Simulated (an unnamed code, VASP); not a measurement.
# Cross-check of PtSe2 (Sudovikovite) between VASP and the unnamed code

Wanted: the spread between two codes on one cell, functional and k mesh. The cell is taken from a series of runs on this material, whose earlier steps may have relaxed, scaled, displaced or heated it; both programs get it as it stands.

Calculated with the unnamed code; plane waves, with VASP 6.6.1 beside it; PBEsol.

## Step 1: The starting structure

Symmetry: P-3m1, No. 164, trigonal system. The conventional cell has a = 3.760 Å, b = 3.760 Å, c = 4.863 Å, α = 90.00°, β = 90.00°, γ = 120.00°. Nearest to Pt lie 6 Se at 2.51 Å. Se has 3 Pt at 2.51 Å nearest. Farther neighbours and most contacts between anions are not listed.

As a file:

```cif
data_structure
_symmetry_space_group_name_H-M 'P 1'
_symmetry_Int_Tables_number 1
_cell_length_a 3.7603
_cell_length_b 3.7603
_cell_length_c 4.8632
_cell_angle_alpha 90.000
_cell_angle_beta 90.000
_cell_angle_gamma 120.000
_cell_volume 59.55
loop_
_atom_site_label
_atom_site_type_symbol
_atom_site_fract_x
_atom_site_fract_y
_atom_site_fract_z
_atom_site_occupancy
Pt1 Pt 0.00000 0.00000 0.00000 1
Se2 Se 0.33333 0.66667 0.26072 1
Se3 Se 0.66667 0.33333 0.73928 1
```

## Step 2: VASP: zone-centre phonons, PBEsol

Second derivatives magnify differences that forces hide, and they need a tight electronic threshold.

Lines of VASP's logs that name or quote its potential files are left out.

INCAR

```
SYSTEM = PtSe2
PREC = Accurate
ENCUT = 500
EDIFF = 1E-08
NELM = 120
ISMEAR = 1
SIGMA = 0.2
LREAL = .FALSE.
ALGO = Normal
GGA = PS
NBANDS = 17
LASPH = .TRUE.
LORBIT = 11
LWAVE = .FALSE.
LCHARG = .FALSE.
ISIF = 2
IBRION = 8
GGA_COMPAT = .FALSE.
KPAR = 2
```

POSCAR

```
PtSe2
1.0
    3.7602634912      0.0000000000      0.0000000000
   -1.8801317456      3.2564837083      0.0000000000
    0.0000000000      0.0000000000      4.8632478767
Pt Se
1 2
Direct
    0.0000000000      0.0000000000      0.0000000000
    0.3333333333      0.6666666667      0.2607220844
    0.6666666667      0.3333333333      0.7392779156
```

KPOINTS

```
Automatic mesh
0
Gamma
15 15 10
0 0 0
```

PAW data sets: Pt and Se (PBE family, release 64).

The run is started by

```sh
mpirun -np 2 vasp_std
```

Numbers of over 12 decimals in the logs are rounded to 6 here.

What it wrote:

```text
[banner, memory and clock lines left out]
running    2 mpi-ranks, on    1 nodes
 distrk:  each k-point on    1 cores,    2 groups
 distr:  one band on    1 cores,    1 groups

 POSCAR found type information on POSCAR PtSe
 POSCAR found :  2 types and       3 ions
|                                                                             |
|               ----> ADVICE to this user running VASP <----                  |
|                                                                             |
|     You enforced a specific xc type in the INCAR file but a different       |
|     [... a line on the potential file left out ...]
|     I HOPE YOU KNOW WHAT YOU ARE DOING!                                     |
|                                                                             |

 LDA part: xc-table for (Slater+PW92), standard interpolation
 POSCAR, INCAR and KPOINTS ok, starting setup
 FFT: planning ... GRIDC
 FFT: planning ... GRID_SOFT
 FFT: planning ... GRID
 WAVECAR not read
 entering main loop
       N       E                     dE             d eps       ncg     rms          rms(c)
DAV:   1     0.105159020149E+03    0.10516E+03   -0.99377E+03  8276   0.111E+03
DAV:   2    -0.121843194491E+02   -0.11734E+03   -0.11404E+03 10262   0.215E+02
DAV:   3    -0.167045789068E+02   -0.45203E+01   -0.44943E+01  9694   0.431E+01
DAV:   4    -0.167362109829E+02   -0.31632E-01   -0.31622E-01 10630   0.392E+00
DAV:   5    -0.167365326164E+02   -0.32163E-03   -0.32162E-03 10079   0.370E-01    0.127E+01
DAV:   6    -0.161584515941E+02    0.57808E+00   -0.48353E+00  8237   0.199E+01    0.779E+00
DAV:   7    -0.159316047534E+02    0.22685E+00   -0.90971E-01  8234   0.958E+00    0.382E+00
DAV:   8    -0.159084261052E+02    0.23179E-01   -0.63021E-02  8882   0.171E+00    0.838E-01
DAV:   9    -0.159053349261E+02    0.30912E-02   -0.76759E-03  9207   0.843E-01    0.207E-01
DAV:  10    -0.159053531690E+02   -0.18243E-04   -0.11600E-03  9251   0.216E-01    0.358E-02
DAV:  11    -0.159053513942E+02    0.17748E-05   -0.49925E-05 10614   0.618E-02    0.225E-02
DAV:  12    -0.159053509528E+02    0.44142E-06   -0.38139E-06  8857   0.152E-02    0.375E-03
DAV:  13    -0.159053509882E+02   -0.35475E-07   -0.59381E-07 10785   0.531E-03    0.132E-03
DAV:  14    -0.159053509973E+02   -0.90438E-08   -0.48780E-08  9473   0.172E-03
   1 F= -.15905351E+02 E0= -.15905543E+02  d E =0.576406E-03
 Linear response reoptimize wavefunctions to high precision
DAV:   1    -0.159053509913E+02    0.59963E-08   -0.85452E-09  9199   0.625E-04
DAV:   2    -0.159053509913E+02   -0.22965E-10   -0.17170E-10  4589   0.849E-05
 Linear response DOF=           4
 Linear response progress:
  Degree of freedom:   1/  4
       N       E                     dE             d eps       ncg     rms          rms(c)
RMM:   1    -0.256526216295E+00   -0.25653E+00   -0.26149E-01 35048   0.329E+00
RMM:   2    -0.248809596483E+00    0.77166E-02   -0.73383E-03 31049   0.513E-01    0.196E-01
RMM:   3    -0.248620296192E+00    0.18930E-03   -0.42323E-04 33832   0.122E-01    0.117E-01
RMM:   4    -0.249071793531E+00   -0.45150E-03   -0.53977E-04 35217   0.124E-01    0.224E-02
RMM:   5    -0.249119101400E+00   -0.47308E-04   -0.37544E-05 34395   0.371E-02    0.954E-03
RMM:   6    -0.249160506632E+00   -0.41405E-04   -0.62404E-07 35974   0.603E-03    0.143E-03
RMM:   7    -0.249138024902E+00    0.22482E-04   -0.21368E-07 36137   0.206E-03    0.844E-04
RMM:   8    -0.249130278193E+00    0.77467E-05   -0.32797E-07 35202   0.167E-03    0.108E-04
RMM:   9    -0.249129068312E+00    0.12099E-05   -0.36365E-07 36662   0.434E-04    0.133E-04
RMM:  10    -0.249129600214E+00   -0.53190E-06   -0.89742E-08 36042   0.267E-04    0.356E-05
RMM:  11    -0.249129883833E+00   -0.28362E-06   -0.12468E-07 39044   0.147E-04    0.105E-05
RMM:  12    -0.249129926224E+00   -0.42392E-07   -0.34350E-08 37726   0.116E-04    0.189E-06
RMM:  13    -0.249129928897E+00   -0.26721E-08   -0.44083E-08 38020   0.101E-04    0.204E-06
 first order change of Fermi-energy  -0.39101E-04
 force on displaced ion       1 direction 1 : -14.727   0.000   0.000
 Linear response progress:
  Degree of freedom:   2/  4
       N       E                     dE             d eps       ncg     rms          rms(c)
RMM:   1    -0.270960156000E+00   -0.27096E+00   -0.26852E-01 13932   0.331E+00
RMM:   2    -0.262424214151E+00    0.85359E-02   -0.72510E-03 12155   0.539E-01    0.207E-01
RMM:   3    -0.262062904265E+00    0.36131E-03   -0.74021E-04 13205   0.150E-01    0.119E-01
RMM:   4    -0.262315451929E+00   -0.25255E-03   -0.47371E-04 13623   0.113E-01    0.370E-02
RMM:   5    -0.262454496863E+00   -0.13904E-03   -0.10702E-05 13810   0.218E-02    0.151E-02
RMM:   6    -0.262503130212E+00   -0.48633E-04   -0.41393E-06 12856   0.114E-02    0.229E-03
RMM:   7    -0.262478680071E+00    0.24450E-04   -0.19150E-07 14067   0.228E-03    0.739E-04
RMM:   8    -0.262469503946E+00    0.91761E-05    0.42694E-09 14128   0.637E-04    0.186E-04
RMM:   9    -0.262467817371E+00    0.16866E-05   -0.29408E-08 14291   0.265E-04    0.665E-05
RMM:  10    -0.262468148325E+00   -0.33095E-06   -0.53055E-09 14430   0.155E-04    0.205E-05
RMM:  11    -0.262467966312E+00    0.18201E-06   -0.13349E-08 14732   0.102E-04    0.725E-06
RMM:  12    -0.262468055549E+00   -0.89237E-07   -0.33213E-08 14865   0.894E-05    0.135E-06
RMM:  13    -0.262468065343E+00   -0.97940E-08   -0.22455E-08 13908   0.841E-05    0.611E-07
 first order change of Fermi-energy  -0.42342E-03
 force on displaced ion       1 direction 3 :  -0.000  -0.000 -15.313
 Linear response progress:
  Degree of freedom:   3/  4
       N       E                     dE             d eps       ncg     rms          rms(c)
RMM:   1    -0.775680821181E-01   -0.77568E-01    0.59686E-02 92445   0.152E+00
RMM:   2    -0.763244651240E-01    0.12436E-02   -0.15697E-03 59830   0.237E-01    0.104E-01
RMM:   3    -0.762114677677E-01    0.11300E-03   -0.46379E-05 64994   0.390E-02    0.599E-02
RMM:   4    -0.761740037312E-01    0.37464E-04   -0.27960E-05 66589   0.316E-02    0.633E-03
RMM:   5    -0.761823871073E-01   -0.83834E-05   -0.45896E-07 66989   0.524E-03    0.132E-03
RMM:   6    -0.761828487385E-01   -0.46163E-06   -0.24537E-08 67726   0.152E-03    0.369E-04
RMM:   7    -0.761816194486E-01    0.12293E-05   -0.52731E-08 68259   0.518E-04    0.770E-05
RMM:   8    -0.761814425248E-01    0.17692E-06    0.96074E-09 69337   0.150E-04    0.368E-05
RMM:   9    -0.761813247077E-01    0.11782E-06   -0.14830E-08 69275   0.104E-04    0.122E-05
RMM:  10    -0.761812992252E-01    0.25482E-07   -0.75921E-08 70207   0.859E-05    0.346E-06
RMM:  11    -0.761813174809E-01   -0.18256E-07   -0.46156E-08 68341   0.783E-05    0.947E-07
RMM:  12    -0.761813192457E-01   -0.17648E-08   -0.22995E-08 57974   0.758E-05    0.418E-07
 first order change of Fermi-energy  -0.33731E-05
 force on displaced ion       2 direction 1 :  -7.563  -0.000   0.000
 Linear response progress:
  Degree of freedom:   4/  4
       N       E                     dE             d eps       ncg     rms          rms(c)
RMM:   1    -0.915967372098E-01   -0.91597E-01    0.54432E-02 18825   0.149E+00
RMM:   2    -0.895626142806E-01    0.20341E-02   -0.18132E-03 12755   0.252E-01    0.152E-01
RMM:   3    -0.893504311818E-01    0.21218E-03   -0.17288E-04 13822   0.659E-02    0.101E-01
RMM:   4    -0.892513786508E-01    0.99053E-04   -0.59459E-05 13661   0.459E-02    0.516E-02
RMM:   5    -0.892136088216E-01    0.37770E-04   -0.18917E-05 13801   0.244E-02    0.905E-03
RMM:   6    -0.892247069381E-01   -0.11098E-04    0.19404E-07 13975   0.368E-03    0.318E-03
RMM:   7    -0.892315369266E-01   -0.68300E-05   -0.20203E-07 13856   0.237E-03    0.788E-04
RMM:   8    -0.892297150974E-01    0.18218E-05   -0.61683E-08 14215   0.578E-04    0.163E-04
RMM:   9    -0.892293809673E-01    0.33413E-06   -0.12309E-08 14291   0.152E-04    0.515E-05
RMM:  10    -0.892293377274E-01    0.43240E-07   -0.75493E-09 14462   0.106E-04    0.107E-05
RMM:  11    -0.892293593262E-01   -0.21599E-07    0.93367E-09 14772   0.708E-05    0.325E-06
RMM:  12    -0.892293557809E-01    0.35453E-08    0.29152E-09 13520   0.640E-05    0.769E-07
 first order change of Fermi-energy  -0.99385E+00
 force on displaced ion       2 direction 3 :   0.000  -0.000  -9.697
 Linear response finished
```

Parts of OUTCAR (step 2):

```text
ion  position               nearest neighbor table
   1  0.000  0.000  0.000-   2 2.51   3 2.51   2 2.51   3 2.51   3 2.51   2 2.51
   2  0.333  0.667  0.261-   1 2.51   1 2.51   1 2.51
   3  0.667  0.333  0.739-   1 2.51   1 2.51   1 2.51

  LATTYP: Found a hexagonal cell.
 ALAT       =     3.7602634912
 C/A-ratio  =     1.2933263555

 Subroutine GETGRP returns: Found 12 space group operations
 (whereof 12 operations were pure point group operations)

The static configuration has the point symmetry D_3d.

 Found    238 irreducible k-points:

   k-points           NKPTS =    238   k-points in BZ     NKDIM =    238   number of bands    NBANDS=     17

   dimension x,y,z NGX =    28 NGY =   28 NGZ =   36
   dimension x,y,z NGXF=    56 NGYF=   56 NGZF=   72

   ENCUT  =  500.0 eV  36.75 Ry    6.06 a.u.   6.86  6.86  8.87*2*pi/ulx,y,z

   NELECT =      22.0000    total number of electrons

 k-points in reciprocal lattice and weights: Automatic mesh
   0.00000000  0.00000000  0.00000000       0.000
   0.06666667  0.00000000  0.00000000       0.003
   0.13333333  0.00000000  0.00000000       0.003
   0.20000000  0.00000000  0.00000000       0.003
   0.26666667  0.00000000  0.00000000       0.003
   0.33333333  0.00000000  0.00000000       0.003
   0.40000000  0.00000000  0.00000000       0.003
   0.46666667  0.00000000  0.00000000       0.003
   0.06666667  0.06666667  0.00000000       0.003
[...]
0.33333333  0.26666667  0.50000000       0.005
   0.33333333  0.33333333  0.50000000       0.001

 average (electrostatic) potential at core
       1 -68.2556       2 -52.5172       3 -52.5172

  Total        0.0330013      0.0330013      0.0186465     -0.0000000     -0.0000000      0.0000000
  in kB        0.8878668      0.8878668      0.5016656     -0.0000000     -0.0000000      0.0000000
  external PRESSURE =       0.7591331 kB  Pullay stress =       0.0000000 kB

  energy-cutoff  :      500.00
  volume of cell :       59.55
      direct lattice vectors                 reciprocal lattice vectors
     3.760263491  0.000000000  0.000000000     0.265938810  0.153539844  0.000000000
    -1.880131746  3.256483708  0.000000000     0.000000000  0.307079688  0.000000000
     0.000000000  0.000000000  4.863247877     0.000000000  0.000000000  0.205623901

 POSITION                                       TOTAL-FORCE (eV/Angst)
 -----------------------------------------------------------------------------------
      0.00000      0.00000      0.00000        -0.000000      0.000000      0.000000
     -0.00000      2.17099      1.26796         0.000000      0.000000      0.014146
      1.88013      1.08549      3.59529        -0.000000     -0.000000     -0.014146
 -----------------------------------------------------------------------------------
    total drift:                                0.000000     -0.000000      0.000000

 Eigenvectors and eigenvalues of the dynamical matrix
 ----------------------------------------------------

   1 f  =    6.548535 THz    41.145660 2PiTHz  218.435621 cm-1    27.082553 meV
             X         Y         Z           dx          dy          dz
      0.000000  0.000000  0.000000     0.000000   -0.000000   -0.668861
     -0.000000  2.170989  1.267956     0.000000    0.000000    0.525654
      1.880132  1.085495  3.595292    -0.000000    0.000000    0.525654

   2 f  =    6.422013 THz    40.350696 2PiTHz  214.215285 cm-1    26.559298 meV
             X         Y         Z           dx          dy          dz
      0.000000  0.000000  0.000000     0.668843    0.000008    0.000000
     -0.000000  2.170989  1.267956    -0.525666   -0.000007   -0.000000
      1.880132  1.085495  3.595292    -0.525666   -0.000007    0.000000

   3 f  =    6.422013 THz    40.350696 2PiTHz  214.215285 cm-1    26.559298 meV
             X         Y         Z           dx          dy          dz
      0.000000  0.000000  0.000000     0.000008   -0.668843    0.000000
     -0.000000  2.170989  1.267956    -0.000007    0.525666   -0.000000
      1.880132  1.085495  3.595292    -0.000007    0.525666   -0.000000

   4 f  =    6.027545 THz    37.872181 2PiTHz  201.057251 cm-1    24.927911 meV
             X         Y         Z           dx          dy          dz
      0.000000  0.000000  0.000000     0.000000   -0.000000    0.000000
     -0.000000  2.170989  1.267956     0.000000    0.000000    0.707107
      1.880132  1.085495  3.595292    -0.000000    0.000000   -0.707107

   5 f  =    4.901515 THz    30.797124 2PiTHz  163.496925 cm-1    20.271026 meV
             X         Y         Z           dx          dy          dz
      0.000000  0.000000  0.000000     0.000000    0.000000   -0.000000
     -0.000000  2.170989  1.267956     0.707107    0.000158   -0.000000
      1.880132  1.085495  3.595292    -0.707107   -0.000158    0.000000

   6 f  =    4.901515 THz    30.797124 2PiTHz  163.496925 cm-1    20.271026 meV
             X         Y         Z           dx          dy          dz
      0.000000  0.000000  0.000000     0.000000    0.000000    0.000000
     -0.000000  2.170989  1.267956    -0.000158    0.707107    0.000000
      1.880132  1.085495  3.595292     0.000158   -0.707107    0.000000

   7 f/i=    0.000064 THz     0.000404 2PiTHz    0.002143 cm-1     0.000266 meV
             X         Y         Z           dx          dy          dz
      0.000000  0.000000  0.000000     0.000000    0.000000   -0.743387
     -0.000000  2.170989  1.267956     0.000000    0.000000   -0.472956
      1.880132  1.085495  3.595292     0.000000    0.000000   -0.472956

   8 f/i=    0.000095 THz     0.000595 2PiTHz    0.003161 cm-1     0.000392 meV
             X         Y         Z           dx          dy          dz
      0.000000  0.000000  0.000000     0.179142   -0.721497   -0.000000
     -0.000000  2.170989  1.267956     0.113967   -0.459006   -0.000000
      1.880132  1.085495  3.595292     0.113967   -0.459006   -0.000000

   9 f/i=    0.000095 THz     0.000595 2PiTHz    0.003161 cm-1     0.000392 meV
             X         Y         Z           dx          dy          dz
      0.000000  0.000000  0.000000    -0.721497   -0.179142   -0.000000
     -0.000000  2.170989  1.267956    -0.459006   -0.113967   -0.000000
      1.880132  1.085495  3.595292    -0.459006   -0.113967   -0.000000

 ELASTIC MODULI CONTR FROM IONIC RELAXATION (kBar)
 Direction    XX          YY          ZZ          XY          YZ          ZX
 --------------------------------------------------------------------------------
 XX        -602.0285   -368.6243   -583.8836     -0.0000    247.7477      0.0000
 YY        -368.6243   -602.0285   -583.8836      0.0000   -247.7477     -0.0000
 ZZ        -583.8836   -583.8836   -702.4553      0.0000     -0.0000     -0.0000
 XY          -0.0000      0.0000      0.0000   -116.7021      0.0000    228.8408
 YZ         247.7477   -247.7477     -0.0000      0.0000   -525.9454     -0.0000
 ZX           0.0000     -0.0000     -0.0000    228.8408     -0.0000   -448.7332
 --------------------------------------------------------------------------------
```

(Part 1 of 2 ends here.)

[Lines on the potential files, build, host, timing and source positions are cut from VASP's logs without a mark.]

[Logs are printed without paths, hosts, clocks, repeated set-up lines and the standing remarks that a program may print on its own settings, such as how far it seeks lower states.]

[Hosts, paths, dates, database ids (printed as entryN), source tags and the programs' standing remarks are cut or masked in the printed files.]

[VASP runs that did not converge can be left out without a line of their own.]
